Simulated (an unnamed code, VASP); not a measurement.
# Si90N119 (V_N): VASP beside the unnamed code

One calculation is typed for both programs; each brings its own data sets. How far apart do they land? Of the first pair: The structure shown is the start of the unnamed-code relaxation below; VASP solves that cell, so the two are compared at the walk's first step.

Main program and level: unnamed code; plane waves, with VASP 6.6.1 beside it; PBEsol.

## (1) The structure

The cell holds 209 atoms: 90 Si and 119 N. Cell: a = 13.206 Å, b = 13.206 Å, c = 14.551 Å, α = 90.0°, β = 90.0°, γ = 120.0°. It derives from Si3N4 (Si3N4 (P6_3/m)). Nearest the centre at fractional (0.576, 0.453, 0.550): Si71 at 1.71 Å, Si53 at 1.76 Å, Si50 at 1.76 Å, N140 at 2.76 Å, N182 at 2.80 Å, N159 at 2.82 Å, N152 at 2.83 Å, N175 at 2.84 Å. The cell carries charge +1.

## (2) the unnamed code: relaxation, PBEsol

The unnamed code runs on its PAW soft_1 files.

The two programs are compared at the cell with which this relaxation starts, whose forces are those of its first step.

File input.yaml:

```yaml
crystal:
  lattice:
    - [11.43668372, 6.60297242, 0.0]
    - [-11.43668372, 6.60297242, 0.0]
    - [0.0, 0.0, 2.91025635]
  atoms:
    - { symbol: Si, position: [0.019501, 0.806555, 0.75] }
    - { symbol: Si, position: [0.352834, 0.473222, 0.75] }
    - { symbol: Si, position: [0.686167, 0.139889, 0.75] }
    - { symbol: Si, position: [0.212945, 0.019501, 0.25] }
    - { symbol: Si, position: [0.546278, 0.686167, 0.25] }
    - { symbol: Si, position: [0.879612, 0.352834, 0.25] }
    - { symbol: Si, position: [0.139889, 0.453722, 0.25] }
    - { symbol: Si, position: [0.473222, 0.120388, 0.25] }
    - { symbol: Si, position: [0.806555, 0.787055, 0.25] }
    - { symbol: Si, position: [0.193445, 0.212945, 0.75] }
    - { symbol: Si, position: [0.526778, 0.879612, 0.75] }
    - { symbol: Si, position: [0.860111, 0.546278, 0.75] }
    - { symbol: Si, position: [0.120388, 0.647166, 0.75] }
    - { symbol: Si, position: [0.453722, 0.313833, 0.75] }
    - { symbol: Si, position: [0.787055, 0.980499, 0.75] }
    - { symbol: Si, position: [0.313833, 0.860111, 0.25] }
    - { symbol: Si, position: [0.647166, 0.526778, 0.25] }
    - { symbol: Si, position: [0.980499, 0.193445, 0.25] }
    - { symbol: "N", position: [0.0, 0.666667, 0.75] }
    - { symbol: "N", position: [0.333333, 0.333333, 0.75] }
    - { symbol: "N", position: [0.666667, 0.0, 0.75] }
    - { symbol: "N", position: [0.0, 0.333333, 0.25] }
    - { symbol: "N", position: [0.333333, 0.0, 0.25] }
    - { symbol: "N", position: [0.666667, 0.666667, 0.25] }
    - { symbol: "N", position: [0.213458, 0.456533, 0.75] }
    - { symbol: "N", position: [0.546792, 0.123199, 0.75] }
    - { symbol: "N", position: [0.880125, 0.789866, 0.75] }
    - { symbol: "N", position: [0.090259, 0.880125, 0.25] }
    - { symbol: "N", position: [0.423592, 0.546792, 0.25] }
    - { symbol: "N", position: [0.756926, 0.213458, 0.25] }
    - { symbol: "N", position: [0.123199, 0.576408, 0.25] }
    - { symbol: "N", position: [0.456533, 0.243074, 0.25] }
    - { symbol: "N", position: [0.789866, 0.909741, 0.25] }
    - { symbol: "N", position: [0.210134, 0.090259, 0.75] }
    - { symbol: "N", position: [0.543467, 0.756926, 0.75] }
    - { symbol: "N", position: [0.876801, 0.423592, 0.75] }
    - { symbol: "N", position: [0.119875, 0.210134, 0.25] }
    - { symbol: "N", position: [0.453208, 0.876801, 0.25] }
    - { symbol: "N", position: [0.786542, 0.543467, 0.25] }
    - { symbol: "N", position: [0.243074, 0.786542, 0.75] }
    - { symbol: "N", position: [0.576408, 0.453208, 0.75] }
    - { symbol: "N", position: [0.909741, 0.119875, 0.75] }
  supercell: [1, 1, 5]
  defects: [{ vacancy: 124 }]
total_charge: 1
basis:
  ecutwfc: 420
  xc_grid: 2
hamiltonian:
  xc: pbesol
  pseudopotentials: { kind: paw, paw: { folder: soft_1 }, xc_functional: pbe }
kpoints:
  mp_grid: { grid: [1, 1, 1], shift: [0.25, 0.25, 0.25] }
scf:
  occupations: { method: fixed }
  max_iter: 60
output:
  forces: true
  charged_corrections:
    epsilon: [4.29, 4.29, 4.37]
    static_epsilon: [8.29, 8.29, 8.25]
    defect_position: [0.576408, 0.453209, 0.55]
relax:
  f_tol: 0.02
  max_steps: 60
  random_displacement: { amplitude: 0.04, seed: 2440 }
checkpoint:
  write: "../qp1.relax.run"
  compress: false
  write_wavefunctions: true
  write_every: 100000
```

Command:

```bash
$ dft run input.yaml --threads 32 --pin off --max-ram 84787MiB --backend cuda --events-out ev --progress --plain --runs-dir out --max-vram 78GiB
```

Numbers of over 12 decimals in the logs are rounded to 6 here.

Log:

```text
Engine: dft, aarch64-unknown-linux-gnu
Pseudopotentials: kind: paw
Pseudopotential: Si, paw, valence charge 4, recommended cutoff 420 eV (normal), soft_1/Si.paw
Pseudopotential: N, paw, valence charge 5, recommended cutoff 420 eV (normal), soft_1/N.paw
Functional definition: PBEsol
  exchange = pbesol_x
  correlation = pbesol_c
[...]
Crystal: 209 atoms, lattice volume = 2197.712 Å³
Basis set: ecut = 420 eV, 42889 PW (Γ), exchange–correlation on 180×180×200 points (8 copies of the dense FFT grid, shifted against one another)
Bands: 686, of which v1, the nominal top of the filled ones, is band 477 counted from 1 (476 counted from 0)
Symmetry: 1 space group operations
k-points: 1
Non-local potential: Si, projectors of the file, l = 0: 2, l = 1: 2, l = 2: 1
Non-local potential: N, projectors of the file, l = 0: 2, l = 1: 2, l = 2: 1
PAW form: soft (Blöchl's): semilocal exchange-correlation on the pseudo side does not see the compensation charge
PAW frozen core: Si, regenerated for the run's functional, and the local potential with it (the file was generated under x = pbe(κ = 0.804, μ = 0.219515), c = pbe(β = 0.066725))
PAW frozen core: N, regenerated for the run's functional, and the local potential with it (the file was generated under x = pbe(κ = 0.804, μ = 0.219515), c = pbe(β = 0.066725))
PAW one-centre angular grid: Si, 110 points (default); XC on 64 Gauss nodes
PAW one-centre angular grid: N, 110 points (default); XC on 64 Gauss nodes
Initial density: superposition of atomic densities (chi_scale 0.1, normalization cell, long waves kept (reshape's long-wave potential 0.16 eV rms))
Initial wavefunctions: pseudopotential atomic-orbital guess
[...]
Functional: x = pbesol(κ = 0.804, μ = 0.123457), c = pbesol(β = 0.046)
SCF iter   1: F=—  HF=-101389.464424 eV  |Δ(HF+E_count)|=         —  Δρ=1.48e-1  dr2=5.10e2  Hψ=2705
preconditioner: auto → Resta (q_TF=auto, 2.374 Å⁻¹)  ε∞=3.5  [insulator: Δε(μ)=3.870 eV  Ē_g=15.349 eV  n_scr=502 (ndim 8)  ℏωp=24.5 eV  f_vac=0.009  ε∞_Penn≈3.5]
SCF iter   2: F=—  HF=-101234.397557 eV  |Δ(HF+E_count)|=    1.55e2  Δρ=4.83e-2  dr2=2.91e1  Hψ=1537
[...]
SCF iter   9: F=-101228.051456 eV  HF=-101228.051450 eV  |Δ(HF+E_count)|=   2.04e-5  Δρ=1.85e-5  dr2=8.14e-6  Hψ=2483
SCF 1 converged in 9 iterations: F = -101228.051456 eV  dr2 = 8.14e-6
  greatest PAW one-centre occupation: 0.795 electrons in one spin orbital (limit 2), on the N atom at site 156 (counted from 0), in its partial waves of l = 0
relax step   1: F+E_penalty+E_count = -101228.05145618 eV  Δ(F+E_penalty+E_count) = +0.000e0 eV  max|allowed force component| = 2.709e0 eV/Å  Δτ_max = 0.0000 Å  (9 SCF iters, dr2 threshold 1.00e-5 eV, accepted)
[...]
relax step   2: F+E_penalty+E_count = -101231.45925933 eV  Δ(F+E_penalty+E_count) = -3.408e0 eV  max|allowed force component| = 1.621e0 eV/Å  Δτ_max = 0.0475 Å  (5 SCF iters, dr2 threshold 1.00e-4 eV, accepted)
[...]
relax step   3: F+E_penalty+E_count = -101233.10315117 eV  Δ(F+E_penalty+E_count) = -1.644e0 eV  max|allowed force component| = 8.712e-1 eV/Å  Δτ_max = 0.2000 Å  (6 SCF iters, dr2 threshold 1.00e-4 eV, accepted)
[...]
relax step   4: F+E_penalty+E_count = -101233.20843094 eV  Δ(F+E_penalty+E_count) = -1.053e-1 eV  max|allowed force component| = 2.728e-1 eV/Å  Δτ_max = 0.1540 Å  (5 SCF iters, dr2 threshold 1.00e-4 eV, accepted)
[...]
relax step   5: F+E_penalty+E_count = -101233.23355270 eV  Δ(F+E_penalty+E_count) = -2.512e-2 eV  max|allowed force component| = 3.985e-2 eV/Å  Δτ_max = 0.0366 Å  (5 SCF iters, dr2 threshold 7.29e-6 eV, accepted)
[...]
relax step   6: F+E_penalty+E_count = -101233.23439984 eV  Δ(F+E_penalty+E_count) = -8.471e-4 eV  max|allowed force component| = 1.963e-2 eV/Å  Δτ_max = 0.0084 Å  (6 SCF iters, accepted)
[...]
NSCF: frozen V_eff on 1 k-points
the band table was solved once a step of the walk had ended and its energy, with any forces and stress, was formed, with the checks that follow a solve (4474 applications of the Hamiltonian). They found nothing against the state; the energy, forces and stress were not computed again (output.eigenvalues in the input reference)
SCF converged after 6 iterations
Free energy (F): -101233.234400 eV
Harris-Foulkes:  -101233.234400 eV  (|F-HF|=7.71e-10)
Internal energy: -101233.234400 eV  (E = F + TS)
E sigma→0 (E₀):  -101233.234400 eV
Fermi energy:    7.881780 eV
--- Per-component energies (eV) ---
  E_band       = 766.329276
  E_kinetic    = 19758.585308
  E_local      = -30459.580776  (includes V_loc(G=0)·N_el)
  E_nonlocal   = 6079.648506
  E_hartree    = 10743.156345
  E_xc         = -12215.917899
  E_vxc        = -13458.257176  (∫ρ·V_xc dr)
  E_paw        = -59532.619497  (= ΣΔE_a)
  E_vpaw       = -2640.492116  (= ΣTr[D̂ρ^β])
  E_aug_tail   = 0.106626  (compensation charges beyond the density's cutoff)
  E_ewald      = -35612.797236
  E_core_change = 6.184222  (= ΣΔE_core)
  E_smearing   = -0.000000  (= −TS)
  E_closure    = 0.000000  (closes the sum)
  E_deformation_potential = 16.228192  (in the stress; not in F)
  Σ components = -101233.234400   (vs F -101233.234400, Δ=0.00e0)
--- Forces (eV/Å), atoms counted from 1 ---
  atom   1  Si    -0.00034021    -0.00002404    -0.00239318
  atom   2  Si    -0.00088262    -0.00010546    -0.00000405
  atom   3  Si     0.00017783     0.00017683    -0.00131892
  atom   4  Si    -0.00041162    -0.00015582     0.00047589
  atom   5  Si    -0.00128071     0.00064296    -0.00000477
  atom   6  Si     0.00107229    -0.00074418    -0.00012610
  [... 203 more lines of this table ...]
  max |Σ_I F_I| component: 1.18e-4 eV/Å
--- Charged-cell corrections in eV (Makov–Payne, q = +1.000 e, ε = [8.290, 8.290, 8.250]) ---
  F (periodic)     = -101233.234400  (uncorrected; the corrections below are reported, never added to it)
  E_corr1          = +0.189456  (monopole, q²α_M/2ε̄L, of the cell on which ε is isotropic)
  F Makov-Payne    = -101233.044943  (F + E_corr1; no measured alignment; for a localised charge, not one spread in a band: unchecked)
  no potential alignment in this run, which stands beside a crystal: run the host's input off dft write-host-input, and read the two finished runs by dft place-levels (neither reads a slab, a wire or a sheet, whose cell leaves a vacuum)
--- Band table (eV) ---
  k-point 0: bands = ["-9.9136", "-9.7524", "-9.7242", "-9.6640", "-9.5100", "-9.4790", "-9.2284", "-9.2150", "-9.1956", "-9.0736", "-9.0363", "-8.9797", "-8.9673", "-8.9293", "-8.8256", "-8.7945", "-
--- Relaxed structure (6 steps of the walk, 6 accepted, 0 SCFs on fresh bases) ---
  F+E_penalty+E_count = -101233.23439984 eV   max|allowed force component| = 1.963e-2 eV/Å
  atoms:
    - { symbol: Si, position: [0.019301, 0.806603, 0.150070] }
    - { symbol: Si, position: [0.352801, 0.473255, 0.149959] }
    - { symbol: Si, position: [0.686375, 0.139973, 0.149951] }
    - { symbol: Si, position: [0.212902, 0.019464, 0.050049] }
    - { symbol: Si, position: [0.546119, 0.686238, 0.050050] }
    - { symbol: Si, position: [0.879676, 0.352986, 0.050048] }
  [... 203 more lines of this table ...]
```

It took 9.9 s on 1 × NVIDIA GB200 (shared by up to 2 runs) with 32 threads of Arm Neoverse V2, shared host; peak memory 2.4 GiB.

## (3) VASP: single point, PBEsol, start cell, pair 1

The same cell, functional and mesh now go to VASP, with its own data sets.

Lines of VASP's logs that name or quote its potential files are left out.

File INCAR:

```
SYSTEM = Si90N119
PREC = Accurate
ENCUT = 520
EDIFF = 1E-06
NELM = 120
ISMEAR = 0
SIGMA = 0.01
LREAL = Auto
ALGO = Normal
GGA = PS
NELECT = 954
NBANDS = 623
LORBIT = 11
LWAVE = .FALSE.
LCHARG = .FALSE.
ISIF = 2
ISYM = 0
LASPH = .TRUE.
GGA_COMPAT = .FALSE.
EFERMI = MIDGAP
```

File POSCAR:

```
Si90N119
1.0
   11.4366837151      6.6029724215      0.0000000000
  -11.4366837151      6.6029724215      0.0000000000
    0.0000000000      0.0000000000     14.5512817439
Si N
90 119
Direct
    0.0165882086      0.8066773835      0.1496088137
    0.3533608495      0.4709648712      0.1485092542
[... 17 atom lines left out ...]
    0.3511569089      0.4745318343      0.3514467035
[... 9 atom lines left out ...]
    0.8566468507      0.5448431767      0.3498660867
[... 1 atom line left out ...]
    0.4503350762      0.3117459502      0.3494537519
[... 2 atom lines left out ...]
    0.6463724378      0.5288558540      0.2485691682
[... 2 atom lines left out ...]
    0.3540000985      0.4756262652      0.5480616856
[... 2 atom lines left out ...]
    0.5471170903      0.6876298508      0.4524687320
[... 2 atom lines left out ...]
    0.4731748965      0.1208000211      0.4527436219
    0.8083353475      0.7876125571      0.4523312871
    0.1901895031      0.2103876659      0.5506044169
[... 1 atom line left out ...]
    0.8616228530      0.5456221583      0.5521163112
[... 1 atom line left out ...]
    0.4541986554      0.3110627568      0.5498484698
[... 2 atom lines left out ...]
    0.6462515386      0.5248876857      0.4477268817
[... 2 atom lines left out ...]
    0.3507565447      0.4699344493      0.7490749057
[... 2 atom lines left out ...]
    0.5455417507      0.6852675698      0.6526572825
[... 2 atom lines left out ...]
    0.4703488581      0.1205971206      0.6496334939
    0.8038028126      0.7851785325      0.6483964895
[... 2 atom lines left out ...]
    0.8618703135      0.5461319325      0.7521674168
[... 1 atom line left out ...]
    0.4551276271      0.3122540423      0.7485938484
[... 2 atom lines left out ...]
    0.6473725374      0.5267956259      0.6472282075
[... 17 atom lines left out ...]
    0.6439087066      0.5258674952      0.8506467140
[... 26 atom lines left out ...]
    0.3323323282      0.3337313351      0.3524775405
[... 11 atom lines left out ...]
    0.4550068487      0.2449809303      0.2496000053
[... 6 atom lines left out ...]
    0.7855875650      0.5409362247      0.2480881110
[... 1 atom line left out ...]
    0.5774594823      0.4566202570      0.3496599193
[... 1 atom line left out ...]
    0.0021807003      0.6653974325      0.5495735799
    0.3353246669      0.3333135945      0.5479242407
[... 3 atom lines left out ...]
    0.6650315593      0.6680044491      0.4515066175
    0.2141911233      0.4542956911      0.5512916416
    0.5457011781      0.1206653791      0.5481304081
    0.8801784357      0.7913414944      0.5523912011
[... 1 atom line left out ...]
    0.4223970020      0.5488322551      0.4490326086
[... 2 atom lines left out ...]
    0.4572333771      0.2433601897      0.4473145469
[... 1 atom line left out ...]
    0.2073488759      0.0878212196      0.5486801878
    0.5451573505      0.7556204586      0.5514290865
    0.8764276793      0.4241986828      0.5473744609
[... 2 atom lines left out ...]
    0.7857975843      0.5402718646      0.4492387760
[... 3 atom lines left out ...]
    0.3333581545      0.3330084027      0.7527171965
[... 3 atom lines left out ...]
    0.6697046678      0.6684805367      0.6487401018
[... 4 atom lines left out ...]
    0.4248647132      0.5489391420      0.6521762252
[... 2 atom lines left out ...]
    0.4572630838      0.2418160135      0.6522449477
[... 6 atom lines left out ...]
    0.7853790025      0.5455367486      0.6490149917
[... 1 atom line left out ...]
    0.5779943676      0.4519963042      0.7483876810
[... 6 atom lines left out ...]
    0.6639777084      0.6657264671      0.8482414276
[... 7 atom lines left out ...]
    0.4578751493      0.2412039480      0.8511277713
[... 6 atom lines left out ...]
    0.7841862603      0.5406716131      0.8485850400
[... 2 atom lines left out ...]
    0.9104076673      0.1182199820      0.9479577293
```

File KPOINTS:

```
Points of the shifted mesh
1
Reciprocal
 0.2500000000  0.2500000000  0.2500000000 1
```

The projector-augmented-wave data sets are Si and N (PBE family, release 64).

Command:

```bash
$ export OMP_NUM_THREADS=3
$ mpirun -np 1 vasp_std
```

Log:

```text
[banner, memory and clock lines left out]
running    1 mpi-ranks, on    1 nodes
[...]
Offloading initialized ...    1 GPUs detected
[...]
|                                                                             |
|               ----> ADVICE to this user running VASP <----                  |
|                                                                             |
|     You enforced a specific xc type in the INCAR file but a different       |
|     [... a line on the potential file left out ...]
|     I HOPE YOU KNOW WHAT YOU ARE DOING!                                     |
|                                                                             |

 LDA part: xc-table for (Slater+PW92), standard interpolation
 POSCAR, INCAR and KPOINTS ok, starting setup
[...]
entering main loop
       N       E                     dE             d eps       ncg     rms          rms(c)
DAV:   1     0.455412640294E+04    0.45541E+04   -0.47195E+05  1246   0.142E+03
DAV:   2    -0.157200563989E+04   -0.61261E+04   -0.58870E+04  1525   0.304E+02
DAV:   3    -0.202174370550E+04   -0.44974E+03   -0.44610E+03  1508   0.845E+01
DAV:   4    -0.203231775646E+04   -0.10574E+02   -0.10537E+02  1604   0.132E+01
DAV:   5    -0.203254173846E+04   -0.22398E+00   -0.22368E+00  1540   0.193E+00BRMIX: very serious problems
 the old and the new charge density differ
 old charge density:   955.00000 new  954.00000
    0.112E+02
DAV:   6    -0.180014858828E+04    0.23239E+03   -0.88285E+02  1452   0.316E+01    0.510E+01
DAV:   7    -0.179664784208E+04    0.35007E+01   -0.43907E+01  1548   0.755E+00    0.235E+01
DAV:   8    -0.179516477149E+04    0.14831E+01   -0.33992E+00  1492   0.251E+00    0.823E+00
DAV:   9    -0.179493585379E+04    0.22892E+00   -0.61838E-01  1532   0.109E+00    0.129E+00
[...]
DAV:  16    -0.179496363487E+04   -0.37397E-04   -0.35867E-05  1492   0.655E-03    0.584E-03
DAV:  17    -0.179496364016E+04   -0.52868E-05   -0.59085E-06  1268   0.306E-03    0.313E-03
DAV:  18    -0.179496364111E+04   -0.94893E-06   -0.14626E-06  1020   0.165E-03
   1 F= -.17949636E+04 E0= -.17949636E+04  d E =0.000000E+00
```

OUTCAR, selected parts (step 3):

```text
  FREE ENERGIE OF THE ION-ELECTRON SYSTEM (eV)
  ---------------------------------------------------
  free  energy   TOTEN  =     -1794.9636411076 eV

  energy  without entropy=    -1794.9636411076  energy(sigma->0) =    -1794.96364111
```

The run ends at a pressure of -0.17 GPa, with forces up to 2.8 eV/Å.

## (4) Side by side

Known differences besides the potentials themselves: fixed occupations in the unnamed code, narrow Gaussian smearing in VASP; the cutoff is 420 eV in the unnamed code and 520 eV in VASP (PREC = Accurate, projectors in real space); the unnamed code makes its cores anew for this functional, VASP keeps those of its PBE data sets. Total energies have different zeros and are not compared.

Forces on 10 of the 209 atoms, those with the largest forces and the largest differences (eV/Å; atoms numbered as in POSCAR):

| atom | unnamed code x, y, z | VASP x, y, z |
| --- | --- | --- |
| Si30 | 1.942, 1.519, -0.891 | 1.948, 1.504, -0.898 |
| Si42 | -0.396, 1.653, -1.370 | -0.393, 1.696, -1.367 |
| Si62 | 2.709, -0.153, 0.608 | 2.717, -0.140, 0.608 |
| Si63 | -0.714, 2.288, 1.542 | -0.733, 2.270, 1.543 |
| Si68 | -1.028, 0.232, 2.522 | -1.017, 0.233, 2.516 |
| Si75 | -0.881, -1.241, 2.008 | -0.894, -1.231, 2.000 |
| Si80 | 0.304, 0.938, 1.576 | 0.327, 0.970, 1.550 |
| N161 | -0.307, -0.774, -1.726 | -0.308, -0.811, -1.754 |
| N167 | -0.219, -2.538, -0.107 | -0.226, -2.527, -0.114 |
| N197 | -0.087, 2.703, -0.632 | -0.085, 2.727, -0.629 |

The forces differ by 14 meV/Å r.m.s., which is 1.6 % of the r.m.s. force of 0.884 eV/Å (both taken over all components). The cell carries a charge of +1 e against a uniform background, so its pressure also hangs on how the neutralising background is counted, and in a defect's cell a gap may be the spacing between its levels.

## (5) the unnamed code: relaxation, PBEsol

This run makes the geometry at which the two programs are then compared.

The structure compared here is the end of the unnamed-code relaxation.

This is the run of step 2 again, met here at its other cell.

(Part 1 of 2 ends here.)

[Lines on the potential files, build, host, timing and source positions are cut from VASP's logs without a mark.]

[Logs are printed without paths, hosts, clocks, repeated set-up lines and the standing remarks that a program may print on its own settings, such as how far it seeks lower states.]

[Hosts, paths, dates, database ids (printed as entryN), source tags and the programs' standing remarks are cut or masked in the printed files.]

[VASP runs that did not converge can be left out without a line of their own.]
